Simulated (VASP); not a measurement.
# NaTl (R-3m) in VASP: electric field gradients with PBEsol

Aim: the electric field gradients of NaTl with PBEsol.

All numbers are computed with VASP 6.6.1; they aren't measurements. Logs are shortened: lines on timing, memory, paths and dates and some standing lists are left out, and cuts for length are marked.

## Step 1: The cell of the first run

Symmetry: R-3m, No. 166, trigonal system. The conventional cell has a = 5.256 Å, b = 5.256 Å, c = 13.069 Å, α = 90.00°, β = 90.00°, γ = 120.00°. Within 4.2 Å of Na (site symmetry 3m) lie 4 Na at 3.22 to 3.27 Å and 10 Tl at 3.22 to 3.74 Å. Within 4.2 Å of Tl (site symmetry 3m) lie 10 Na at 3.22 to 3.74 Å and 4 Tl at 3.22 to 3.27 Å.

## Step 2: Electric field gradients, PBEsol (equal xy, yz and zx shear strains of +1 %)

INCAR reads:

```
SYSTEM = NaTl
ALGO = Normal
EDIFF = 1E-8
ENCUT = 520
GGA = PS
ISIF = 2
ISMEAR = -1
LASPH = .TRUE.
LCHARG = .FALSE.
LEFG = .TRUE.
LREAL = .FALSE.
LWAVE = .FALSE.
NBANDS = 28
NELM = 100
PREC = Accurate
SIGMA = 0.05
```

KPOINTS reads:

```
k-points
0
G
  10 10 10
  0 0 0
```

POSCAR reads:

```
NaTl
1.0
    0.0373530000      3.7539765000      3.7539765000
    3.7539765000      0.0373530000      3.7539765000
    3.7539765000      3.7539765000      0.0373530000
Na Tl
2 2
Direct
    0.5000000000      0.5000000000      0.5000000000
    0.7500000000      0.7500000000      0.7500000000
    0.0000000000      0.0000000000      0.0000000000
    0.2500000000      0.2500000000      0.2500000000
```

Potentials or basis: VASP PAW PBE potentials, release 64 (Na_pv, Tl_d).

Run with:

```bash
cat potpaw_PBE.64/Na_pv/POTCAR potpaw_PBE.64/Tl_d/POTCAR > POTCAR
mpirun -np 1 vasp_std > vasp.out
```

OUTCAR:

```text
SYSTEM = NaTl
   EDIFF = 1E-8
   ENCUT = 520
   GGA = PS
   ISIF = 2
   ISMEAR = -1
   LASPH = .TRUE.
   LREAL = .FALSE.
   NELM = 100
   PREC = Accurate

 ion  position               nearest neighbor table
   1  0.500  0.500  0.500-   4 3.22   4 3.22   4 3.22   4 3.27
   2  0.750  0.750  0.750-   3 3.22   3 3.22   3 3.22   3 3.27
   3  0.000  0.000  0.000-   2 3.22   2 3.22   2 3.22   4 3.22   4 3.22   4 3.22   4 3.27   2 3.27

   4  0.250  0.250  0.250-   3 3.22   3 3.22   3 3.22   1 3.22   1 3.22   1 3.22   3 3.27   1 3.27

  LATTYP: Found a trigonal (rhomboedric) cell.
 ALAT       =     5.3090558833
 COS(alpha) =     0.5099250056

  Lattice vectors:

 A1 = (   0.0373530000,   3.7539765000,   3.7539765000)
 A2 = (   3.7539765000,   0.0373530000,   3.7539765000)
 A3 = (   3.7539765000,   3.7539765000,   0.0373530000)

Analysis of symmetry for initial positions (statically):
=====================================================================
 Subroutine PRICEL returns:
 Original cell was already a primitive cell.

 Routine SETGRP: Setting up the symmetry group for a
 trigonal (rhombohedral) supercell.

 Subroutine GETGRP returns: Found 12 space group operations
 (whereof  6 operations were pure point group operations)
 out of a pool of 12 trial point group operations.

The static configuration has the point symmetry C_3v.
 The point group associated with its full space group is D_3d.

Analysis of symmetry for dynamics (positions and initial velocities):
=====================================================================
 Subroutine PRICEL returns:
 Original cell was already a primitive cell.

 Routine SETGRP: Setting up the symmetry group for a
 trigonal (rhombohedral) supercell.

 Subroutine GETGRP returns: Found 12 space group operations
 (whereof  6 operations were pure point group operations)
 out of a pool of 12 trial point group operations.

The dynamic configuration has the point symmetry C_3v.
 The point group associated with its full space group is D_3d.

 Subroutine INISYM returns: Found 12 space group operations
 (whereof  6 operations are pure point group operations),
 and found     1 'primitive' translations

[... 139 lines left out ...]
  ext. energy  EPLUGINS =         0.00000000
  ---------------------------------------------------
  free energy    TOTEN  =        -8.58925388 eV

  energy without entropy =       -8.57949887  energy(sigma->0) =       -8.58437638

 E-fermi :   4.4992     XC(G=0):  -9.1815

 val. band max:        4.4770935961   @ k =   0.4000   0.2000   0.2000
 cond. band min:       4.5251338029   @ k =  -0.4000  -0.4000   0.2000
 fundamental gap:      0.0480402068
 Fermi energy:         4.4992076573

 k-point     1 :       0.0000    0.0000    0.0000
  band No.  band energies     occupation
      1     -20.3582      2.00000
      2     -20.3582      2.00000
      3     -20.3540      2.00000
      4     -20.3172      2.00000
      5     -20.3169      2.00000
      6     -20.3169      2.00000
[... 733 lines left out ...]
     27      11.1544      0.00000
     28      11.8345      0.00000

 [... further k-points ...]

------------------------ aborting loop because EDIFF is reached ----------------------------------------

  FORCE on cell =-STRESS in cart. coord.  units (eV):
  Direction    XX          YY          ZZ          XY          YZ          ZX
  --------------------------------------------------------------------------------------
  -------------------------------------------------------------------------------------
  Total        0.0571821      0.0571821      0.0571821     -0.1198738     -0.1198738     -0.1198738
  in kB        0.8790154      0.8790154      0.8790154     -1.8427263     -1.8427263     -1.8427263
  external PRESSURE =       0.8790154 kB  Pullay stress =       0.0000000 kB

 VOLUME and BASIS-vectors are now :
 -----------------------------------------------------------------------------
  energy-cutoff  :      520.00
  volume of cell :      104.23
      direct lattice vectors                 reciprocal lattice vectors
     0.037353000  3.753976500  3.753976500    -0.135196704  0.133864717  0.133864717
     3.753976500  0.037353000  3.753976500     0.133864717 -0.135196704  0.133864717
     3.753976500  3.753976500  0.037353000     0.133864717  0.133864717 -0.135196704

 POSITION                                       TOTAL-FORCE (eV/Angst)
 -----------------------------------------------------------------------------------
      3.77265      3.77265      3.77265         0.001114      0.001114      0.001114
      5.65898      5.65898      5.65898        -0.001114     -0.001114     -0.001114
      0.00000      0.00000      0.00000        -0.004025     -0.004025     -0.004025
      1.88633      1.88633      1.88633         0.004025      0.004025      0.004025
 -----------------------------------------------------------------------------------
    total drift:                               -0.000000      0.000000      0.000000

  FREE ENERGIE OF THE ION-ELECTRON SYSTEM (eV)
  ---------------------------------------------------
  free  energy   TOTEN  =        -8.5892538845 eV

  energy  without entropy=       -8.5794988674  energy(sigma->0) =       -8.58437638

 Electric field gradients (V/A^2)
---------------------------------------------------------------------
 ion       V_xx      V_yy      V_zz      V_xy      V_xz      V_yz
---------------------------------------------------------------------
   1      -0.000    -0.000     0.000     0.093     0.093     0.093
   2      -0.000    -0.000     0.000     0.093     0.093     0.093
   3       0.000     0.000     0.000     8.349     8.349     8.349
   4       0.000     0.000     0.000     8.349     8.349     8.349
---------------------------------------------------------------------

 Electric field gradients after diagonalization (V/A^2)
 (convention: |V_zz| > |V_xx| > |V_yy|)
----------------------------------------------------------------------
 ion       V_xx      V_yy      V_zz     asymmetry (V_yy - V_xx)/ V_zz
----------------------------------------------------------------------
   1      -0.093    -0.093     0.186       0.000
   2      -0.093    -0.093     0.186       0.000
   3      -8.349    -8.349    16.699       0.000
   4      -8.349    -8.349    16.699       0.000
----------------------------------------------------------------------

           NMR quadrupolar parameters

 Cq : quadrupolar parameter    Cq=e*Q*V_zz/h
 eta: asymmetry parameters     (V_yy - V_xx)/ V_zz
 Q  : nuclear electric quadrupole moment in mb (millibarn)
----------------------------------------------------------------------
 ion       Cq(MHz)       eta       Q (mb)
----------------------------------------------------------------------
   1       0.000       0.000       1.000
   2       0.000       0.000       1.000
   3       0.040       0.000       1.000
   4       0.040       0.000       1.000
----------------------------------------------------------------------
```

OSZICAR:

```text
N       E                     dE             d eps       ncg     rms          rms(c)
DAV:   1     0.320812749332E+03    0.32081E+03   -0.20772E+04  6496   0.151E+03
DAV:   2     0.880981117080E+01   -0.31200E+03   -0.30453E+03  6564   0.402E+02
DAV:   3    -0.842390272203E+01   -0.17234E+02   -0.17059E+02  7332   0.978E+01
DAV:   4    -0.875510260071E+01   -0.33120E+00   -0.33059E+00  7296   0.136E+01
DAV:   5    -0.876531499425E+01   -0.10212E-01   -0.10212E-01  7884   0.233E+00    0.264E+00
DAV:   6    -0.863402325976E+01    0.13129E+00   -0.18209E-01  7356   0.330E+00    0.173E+00
DAV:   7    -0.859277159912E+01    0.41252E-01   -0.75014E-02  7872   0.208E+00    0.847E-01
DAV:   8    -0.858926010675E+01    0.35115E-02   -0.10687E-02  7236   0.565E-01    0.633E-02
DAV:   9    -0.858924883926E+01    0.11267E-04   -0.51242E-04  6928   0.131E-01    0.350E-02
DAV:  10    -0.858925380865E+01   -0.49694E-05   -0.24648E-05  8152   0.339E-02    0.710E-03
DAV:  11    -0.858925376678E+01    0.41868E-07   -0.26054E-06  7976   0.164E-02    0.333E-03
DAV:  12    -0.858925381387E+01   -0.47090E-07   -0.24535E-07  6992   0.346E-03    0.876E-04
DAV:  13    -0.858925387808E+01   -0.64210E-07   -0.19708E-08  5256   0.903E-04    0.183E-04
DAV:  14    -0.858925388446E+01   -0.63819E-08   -0.21652E-09  3444   0.406E-04
   1 F= -.85892539E+01 E0= -.85843764E+01  d E =-.975502E-02
```

Wall time 4 min (1 thread of Intel Xeon Platinum 8259CL at 2.50GHz (Skylake/Cascade Lake), shared host); peak memory 0.43 GiB.

Results:

```
Free energy                             : -8.5893 eV
Pressure                                : 0.1 GPa
Largest force                           : 0.007 eV/Å
Band gap on the k mesh                  : zero (bands 20 and 21 overlap by 1.22 eV)
Largest electric field gradient by atom : Na +0.2; Tl +16.7 V/Å²
```

Forces on the atoms (eV/Å):
```
Na   0.001  0.001  0.001
Na  -0.001 -0.001 -0.001
Tl  -0.004 -0.004 -0.004
Tl   0.004  0.004  0.004
```

Electric field gradients, principal values (V/Å²):
| atom | least | middle | greatest (by size) |
| --- | --- | --- | --- |
| 1 Na | -0.093 | -0.093 | 0.186 |
| 2 Na | -0.093 | -0.093 | 0.186 |
| 3 Tl | -8.349 | -8.349 | 16.699 |
| 4 Tl | -8.349 | -8.349 | 16.699 |

Caveat: the cell differs from its parent crystal (equal xy, yz and zx shear strains of +1 %); without QUAD_EFG the Cq values of the log hold for a quadrupole moment of 1 mb, not for the nuclei; the PAW data sets were made with another functional, which shifts forces and pressure a little; spin-orbit coupling is left out, which moves the levels of the heavy elements.

The gap in the log of VASP goes by the Fermi energy; the results here count the filled bands.